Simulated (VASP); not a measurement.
# ZnSnSb2 (P-4m2) in VASP: further runs

The runs below take ZnSnSb2 through single point, with r2SCAN.

Everything below comes from runs of VASP 6.6.1. Logs are shortened: lines on timing, memory, paths and dates and some standing lists are left out, and cuts for length are marked.

## 1. The cell of the first run

The structure is tetragonal, space group P-4m2 (No. 115). Conventional cell: a = 4.486 Å, b = 4.486 Å, c = 6.276 Å, α = 90.00°, β = 90.00°, γ = 90.00°. Within 3.5 Å of Zn (site symmetry -4m2) lie 4 Sb at 2.64 Å. Within 3.7 Å of Sn (site symmetry -4m2) lie 4 Sb at 2.84 Å. Sb (site symmetry 2mm) has 2 Zn at 2.64 Å and 2 Sn at 2.84 Å within 3.5 Å.

## 2. Single point, r2SCAN

Input file POSCAR:

```
ZnSnSb2
1.0
    4.4856440000      0.0000000000      0.0000000000
    0.0000000000      4.4856440000      0.0000000000
    0.0000000000      0.0000000000      6.2755420000
Zn Sn Sb
1 1 2
Direct
    0.0000000000      0.0000000000      0.0000000000
    0.5000000000      0.5000000000      0.5000000000
    0.0000000000      0.5000000000      0.2224030000
    0.5000000000      0.0000000000      0.7775970000
```

Input file INCAR.step1:

```
  PREC = Accurate
  ENCUT = 520
  ISMEAR = -1
  SIGMA = 0.05
  LREAL = False
  LASPH = True
  NELM = 80
  NBANDS = 26
  GGA = PE
  ALGO = Normal
  EDIFF = 1E-4
  LWAVE = True
  LCHARG = False
```

Input file INCAR.step2:

```
  PREC = Accurate
  ENCUT = 520
  EDIFF = 1E-7
  ISMEAR = -1
  SIGMA = 0.05
  LREAL = False
  LASPH = True
  NELM = 80
  ALGO = Normal
  ISIF = 2
  LWAVE = False
  LCHARG = False
  METAGGA = R2SCAN
  LMIXTAU = True
  NBANDS = 26
  ISTART = 1
```

Input file KPOINTS:

```
Automatic mesh
0
Gamma
  4 4 4
```

Potentials or basis: VASP PAW PBE potentials, release 64 (Zn, Sn_d, Sb).

On the command line:

```bash
$ cat potpaw_PBE.64/Zn/POTCAR potpaw_PBE.64/Sn_d/POTCAR potpaw_PBE.64/Sb/POTCAR > POTCAR
$ cp INCAR.step1 INCAR
$ mpirun -np 1 vasp_std > vasp.out
$ cp INCAR.step2 INCAR
$ mpirun -np 1 vasp_std > vasp.out
```

OUTCAR:

```text
PREC = Accurate
   ENCUT = 520
   EDIFF = 1E-7
   ISMEAR = -1
   LREAL = False
   LASPH = True
   NELM = 80
   ISIF = 2
   METAGGA = R2SCAN
   ISTART = 1

 ion  position               nearest neighbor table
   1  0.000  0.000  0.000-   3 2.64   4 2.64   3 2.64   4 2.64
   2  0.500  0.500  0.500-   3 2.84   4 2.84   4 2.84   3 2.84
   3  0.000  0.500  0.222-   1 2.64   1 2.64   2 2.84   2 2.84
   4  0.500  0.000  0.778-   1 2.64   1 2.64   2 2.84   2 2.84

  LATTYP: Found a simple tetragonal cell.
 ALAT       =     4.4856440000
 C/A-ratio  =     1.3990280994

  Lattice vectors:

 A1 = (   4.4856440000,   0.0000000000,   0.0000000000)
 A2 = (   0.0000000000,   4.4856440000,   0.0000000000)
 A3 = (   0.0000000000,   0.0000000000,   6.2755420000)

Analysis of symmetry for initial positions (statically):
=====================================================================
 Subroutine PRICEL returns:
 Original cell was already a primitive cell.

 Routine SETGRP: Setting up the symmetry group for a
 simple tetragonal supercell.

 Subroutine GETGRP returns: Found  8 space group operations
 (whereof  8 operations were pure point group operations)
 out of a pool of 16 trial point group operations.

The static configuration has the point symmetry D_2d.

Analysis of symmetry for dynamics (positions and initial velocities):
=====================================================================
 Subroutine PRICEL returns:
 Original cell was already a primitive cell.

 Routine SETGRP: Setting up the symmetry group for a
 simple tetragonal supercell.

 Subroutine GETGRP returns: Found  8 space group operations
 (whereof  8 operations were pure point group operations)
 out of a pool of 16 trial point group operations.

The dynamic configuration has the point symmetry D_2d.

 Subroutine INISYM returns: Found  8 space group operations
 (whereof  8 operations are pure point group operations),
 and found     1 'primitive' translations

----------------------------------------------------------------------------------------

                                     Primitive cell

  volume of cell :     126.2702

  direct lattice vectors                    reciprocal lattice vectors
     4.485644000  0.000000000  0.000000000     0.222933429  0.000000000  0.000000000
     0.000000000  4.485644000  0.000000000     0.000000000  0.222933429  0.000000000
     0.000000000  0.000000000  6.275542000     0.000000000  0.000000000  0.159348786

  length of vectors
     4.485644000  4.485644000  6.275542000     0.222933429  0.222933429  0.159348786

  position of ions in fractional coordinates (direct lattice)
     0.000000000  0.000000000  0.000000000
     0.500000000  0.500000000  0.500000000
     0.000000000  0.500000000  0.222403000
     0.500000000  0.000000000  0.777597000

  ion indices of the primitive-cell ions
   primitive index   ion index
                 1           1
                 2           2
                 3           3
                 4           4

----------------------------------------------------------------------------------------

 KPOINTS: Automatic mesh

Automatic generation of k-mesh.
 Grid dimensions read from file:
 generate k-points for:    4    4    4

 Generating k-lattice:

  Cartesian coordinates                     Fractional coordinates (reciprocal lattice)
     0.055733357  0.000000000  0.000000000     0.250000000  0.000000000  0.000000000
     0.000000000  0.055733357  0.000000000     0.000000000  0.250000000  0.000000000
     0.000000000  0.000000000  0.039837197     0.000000000  0.000000000  0.250000000

  Length of vectors
     0.055733357  0.055733357  0.039837197

  Shift w.r.t. Gamma in fractional coordinates (k-lattice)
     0.000000000  0.000000000  0.000000000

 Subroutine IBZKPT returns following result:
 ===========================================

 Found     18 irreducible k-points:

 Following reciprocal coordinates:
            Coordinates               Weight
  0.000000  0.000000  0.000000      1.000000
  0.250000  0.000000  0.000000      4.000000
  0.500000  0.000000  0.000000      2.000000
  0.250000  0.250000  0.000000      4.000000
  0.500000  0.250000  0.000000      4.000000
  0.500000  0.500000  0.000000      1.000000
[... 10 lines left out ...]
  0.500000  0.250000  0.500000      4.000000
  0.500000  0.500000  0.500000      1.000000
   k-points           NKPTS =     18   k-points in BZ     NKDIM =     18   number of bands    NBANDS=     26
   number of dos      NEDOS =    301   number of ions     NIONS =      4
   total plane-waves  NPLWV =  62208
   dimension x,y,z NGX =    36 NGY =   36 NGZ =   48
   dimension x,y,z NGXF=    72 NGYF=   72 NGZF=   96
   ions per type =               1   1   2
   NGX,Y,Z   is equivalent  to a cutoff of  13.34, 13.34, 12.72 a.u.
   NGXF,Y,Z  is equivalent  to a cutoff of  26.68, 26.68, 25.43 a.u.
 SYSTEM =  unknown system
   PREC   = accura    normal or accurate (medium, high low for compatibility)
   ISTART =      1    job   : 0-new  1-cont  2-samecut
   ICHARG =      0    charge: 1-file 2-atom 10-const
   ISPIN  =      1    spin polarized calculation?
   LNONCOLLINEAR =      F non collinear calculations
   LSORBIT =      F    spin-orbit coupling
   LASPH  =      T    aspherical Exc in radial PAW
   ENCUT  =  520.0 eV  38.22 Ry    6.18 a.u.   8.34  8.34 11.67*2*pi/ulx,y,z
   NELM   =     80;   NELMIN=  2; NELMDL=  0     # of ELM steps
   EDIFF  = 0.1E-06   stopping-criterion for ELM
   LREAL  =      F    real-space projection
   EDIFFG = 0.1E-05   stopping-criterion for IOM
   NSW    =      0    number of steps for IOM
   IBRION =     -1    ionic relax: 0-MD 1-quasi-New 2-CG
   NFREE  =      0    steps in history (QN), initial steepest desc. (CG)
   ISIF   =      2    stress and relaxation
   ISYM   =      2    0-nonsym 1-usesym 2-fastsym
   POTIM  = 0.5000    time-step for ionic-motion
   TEBEG  =    0.0;   TEEND  =   0.0 temperature during run
   PSTRESS=    0.0 pullay stress
   NELECT =      36.0000    total number of electrons
   NUPDOWN=      -1.0000    fix difference up-down
   EMIN   =  10.00;   EMAX   =-10.00  energy-range for DOS
   EFERMI =   0.00;   METHOD = LEGACY
   ISMEAR =    -1;   SIGMA  =   0.05  broadening in eV -4-tet -1-fermi 0-gaus
   EFERMI_NEDOS =   21; number of points for ismear=-14 and -15
   IALGO  =     38    algorithm
   IMIX   =      4    mixing-type and parameters
     AMIX     =   0.40;   BMIX     =  1.00
     AMIX_MAG =   1.60;   BMIX_MAG =  1.00
  volume/ion in A,a.u.               =      31.57       213.03
  Fermi-wavevector in a.u.,A,eV,Ry     =   1.077479  2.036140 15.795826  1.160960
  Thomas-Fermi vector in A             =   2.213392
   LORBIT       =      0    0 simple, 1 ext, 2 COOP (PROOUT), +10 PAW based schemes
   METAGGA = R2SCAN    functional components
   LHFCALC =     F    Hartree Fock is set to
   AEXX    =    0.0000 exact exchange contribution
   IVDW    =     0    specifies the selected vdW correction
   LEPSILON=     F    determine dielectric tensor
   LRPA    =     F    only Hartree local field effects (RPA)
 non-spin polarized calculation
  energy-cutoff  :      520.00
  volume of cell :      126.27
 maximum number of plane-waves:      3417
 NGX is ok and might be reduce to    36
   NGX = 17   NGY = 17   NGZ = 23

 number of electron      36.0000014 magnetization

 Free energy of the ion-electron system (eV)
  ---------------------------------------------------
  ext. energy  EPLUGINS =         0.00000000
  ---------------------------------------------------
  free energy    TOTEN  =       -85.36922917 eV

  energy without entropy =      -85.36427359  energy(sigma->0) =      -85.36675138

 E-fermi :   4.3978     XC(G=0):  -9.4037

 val. band max:        4.3491345434   @ k =   0.5000   0.0000   0.5000
 cond. band min:       4.4084945336   @ k =   0.0000   0.0000   0.0000
 fundamental gap:      0.0593599902
 Fermi energy:         4.3978434275

 k-point     1 :       0.0000    0.0000    0.0000
  band No.  band energies     occupation
      1     -17.9367      2.00000
      2     -17.9340      2.00000
      3     -17.9340      2.00000
      4     -17.9054      2.00000
      5     -17.8860      2.00000
      6      -7.1781      2.00000
[... 18 lines left out ...]
     25      10.6164      0.00000
     26      12.8880      0.00000

 k-point     2 :       0.2500    0.0000    0.0000
  band No.  band energies     occupation
      1     -17.9399      2.00000
      2     -17.9338      2.00000
      3     -17.9300      2.00000
      4     -17.9041      2.00000
      5     -17.8872      2.00000
      6      -6.8075      2.00000
[... 18 lines left out ...]
     25      11.2880      0.00000
     26      11.5408      0.00000

 k-point     3 :       0.5000    0.0000    0.0000
  band No.  band energies     occupation
      1     -17.9433      2.00000
      2     -17.9336      2.00000
      3     -17.9263      2.00000
      4     -17.9025      2.00000
      5     -17.8884      2.00000
      6      -6.1126      2.00000
[... 18 lines left out ...]
     25      10.2481      0.00000
     26      10.3355      0.00000

 k-point     4 :       0.2500    0.2500    0.0000
  band No.  band energies     occupation
      1     -17.9400      2.00000
      2     -17.9385      2.00000
      3     -17.9238      2.00000
      4     -17.9033      2.00000
      5     -17.8885      2.00000
      6      -6.4348      2.00000
[... 18 lines left out ...]
     25      10.3289      0.00000
     26      10.5533      0.00000
[... 322 lines left out ...]
      1     -17.9401      2.00000
      2     -17.9385      2.00000
      3     -17.9238      2.00000
      4     -17.9032      2.00000
      5     -17.8885      2.00000
      6      -6.0457      2.00000
[... 18 lines left out ...]
     25      10.0806      0.00000
     26      10.2102      0.00000

 k-point    17 :       0.5000    0.2500    0.5000
  band No.  band energies     occupation
      1     -17.9431      2.00000
      2     -17.9389      2.00000
      3     -17.9192      2.00000
      4     -17.9019      2.00000
      5     -17.8898      2.00000
      6      -5.6469      2.00000
[... 18 lines left out ...]
     25      10.9272      0.00000
     26      11.5834      0.00000

 k-point    18 :       0.5000    0.5000    0.5000
  band No.  band energies     occupation
      1     -17.9428      2.00000
      2     -17.9428      2.00000
      3     -17.9137      2.00000
      4     -17.9013      2.00000
      5     -17.8911      2.00000
      6      -5.0498      2.00000
[... 18 lines left out ...]
     25       9.6869      0.00000
     26      10.1238      0.00000

------------------------ aborting loop because EDIFF is reached ----------------------------------------

  FORCE on cell =-STRESS in cart. coord.  units (eV):
  Direction    XX          YY          ZZ          XY          YZ          ZX
  --------------------------------------------------------------------------------------
  -------------------------------------------------------------------------------------
  Total        0.3196729      0.3196729     -0.1499500      0.0000000      0.0000000      0.0000000
  in kB        4.0561642      4.0561642     -1.9026382      0.0000000      0.0000000      0.0000000
  external PRESSURE =       2.0698968 kB  Pullay stress =       0.0000000 kB

 VOLUME and BASIS-vectors are now :
 -----------------------------------------------------------------------------
  energy-cutoff  :      520.00
  volume of cell :      126.27
      direct lattice vectors                 reciprocal lattice vectors
     4.485644000  0.000000000  0.000000000     0.222933429  0.000000000  0.000000000
     0.000000000  4.485644000  0.000000000     0.000000000  0.222933429  0.000000000
     0.000000000  0.000000000  6.275542000     0.000000000  0.000000000  0.159348786

 POSITION                                       TOTAL-FORCE (eV/Angst)
 -----------------------------------------------------------------------------------
      0.00000      0.00000      0.00000         0.000000     -0.000000      0.000000
      2.24282      2.24282      3.13777        -0.000000      0.000000      0.000000
      0.00000      2.24282      1.39570        -0.000000     -0.000000      0.003216
      2.24282      0.00000      4.87984        -0.000000     -0.000000     -0.003216
 -----------------------------------------------------------------------------------
    total drift:                                0.000000      0.000000      0.000000

  FREE ENERGIE OF THE ION-ELECTRON SYSTEM (eV)
  ---------------------------------------------------
  free  energy   TOTEN  =       -85.3692291716 eV

  energy  without entropy=      -85.3642735861  energy(sigma->0) =      -85.36675138
```

It took 1.9 min on 1 thread of Intel Xeon 6975P-C (Granite Rapids), shared host; peak memory 0.28 GiB.

Results:

```yaml
Free_energy: -85.3692 eV
Pressure: 0.2 GPa
Largest_force: 0.003 eV/Å
Band_gap_on_the_k_mesh: zero (bands 18 and 19 overlap by 0.15 eV)
```

Forces on the atoms (eV/Å):
```
Zn   0.000  0.000  0.000
Sn   0.000  0.000  0.000
Sb   0.000  0.000  0.003
Sb   0.000  0.000 -0.003
```

Stress tensor (GPa, compression positive):
```
 0.41  0.00  0.00
 0.00  0.41  0.00
 0.00  0.00 -0.19
```

Caveat: the PAW data sets were made with another functional, which shifts forces and pressure a little; spin-orbit coupling is left out, which moves the levels of the heavy elements.

## 3. Single point, r2SCAN

This run uses another cell than the first one, of 32.83 Å³/atom.

Input file POSCAR:

```
ZnSnSb2
1.0
    4.5446724008      0.0000000000      0.0000000000
    0.0000000000      4.5446724008      0.0000000000
    0.0000000000      0.0000000000      6.3581243914
Zn Sn Sb
1 1 2
Direct
    0.0000000000      0.0000000000      0.0000000000
    0.5000000000      0.5000000000      0.5000000000
    0.0000000000      0.5000000000      0.2224030000
    0.5000000000      0.0000000000      0.7775970000
```

Input file INCAR.step1:

```
SYSTEM = ZnSnSb2
  PREC = Accurate
  ENCUT = 520
  ISMEAR = -1
  SIGMA = 0.05
  LREAL = .False.
  LASPH = .True.
  NELM = 60
  NBANDS = 26
  GGA = PE
  ALGO = Normal
  EDIFF = 1E-4
  LWAVE = .True.
  LCHARG = .False.
```

Input file INCAR.step2:

```
SYSTEM = ZnSnSb2
  PREC = Accurate
  ENCUT = 520
  EDIFF = 1E-6
  ISMEAR = -1
  SIGMA = 0.05
  LREAL = .False.
  LASPH = .True.
  NELM = 60
  ALGO = Normal
  ISIF = 2
  LWAVE = .False.
  LCHARG = .True.
  METAGGA = R2SCAN
  LMIXTAU = .True.
  LELF = .True.
  LVHAR = .True.
  NBANDS = 26
  ISTART = 1
```

Input file KPOINTS:

```
regular mesh
0
Gamma
  4 4 4
  0 0 0
```

Potentials or basis: VASP PAW PBE potentials, release 64 (Zn, Sn_d, Sb).

On the command line:

```bash
$ cat potpaw_PBE.64/Zn/POTCAR potpaw_PBE.64/Sn_d/POTCAR potpaw_PBE.64/Sb/POTCAR > POTCAR
$ cp INCAR.step1 INCAR
$ mpirun -np 1 vasp_std > vasp.out
$ cp INCAR.step2 INCAR
$ mpirun -np 1 vasp_std > vasp.out
```

Wall time 82 s (1 thread of Intel Xeon 6975P-C (Granite Rapids), shared host); peak memory 0.28 GiB.

It converged, with:

```yaml
Free_energy: -85.3480 eV
Pressure: -1.5 GPa
Largest_force: 0.060 eV/Å
Band_gap_on_the_k_mesh: zero (bands 18 and 19 overlap by 0.20 eV)
```

Forces on the atoms (eV/Å):
```
Zn   0.000  0.000  0.000
Sn   0.000  0.000  0.000
Sb   0.000  0.000  0.060
Sb   0.000  0.000 -0.060
```

Stress tensor (GPa, compression positive):
```
-1.30  0.00  0.00
 0.00 -1.30  0.00
 0.00  0.00 -1.84
```

Levels at points of the mesh, in eV from the Fermi level:
```tsv
k point	band 16	band 17	band 18	band 19	band 20	band 21
(0.00, 0.00, 0.00)	-0.14	-0.10	0.15	0.15	1.60	1.88
(0.50, 0.00, 0.00)	-2.58	-1.52	-0.66	1.57	3.02	3.75
(0.50, 0.50, 0.00)	-2.38	-2.38	-1.54	0.41	1.49	1.49
(0.00, 0.00, 0.50)	-1.81	-1.18	-1.18	1.33	1.47	3.07
(0.50, 0.00, 0.50)	-1.39	-0.64	-0.60	-0.05	1.59	3.13
(0.50, 0.50, 0.50)	-2.88	-2.88	-2.21	2.75	3.81	3.81
```

Caveat: the PAW data sets were made with another functional, which shifts forces and pressure a little; spin-orbit coupling is left out, which moves the levels of the heavy elements.
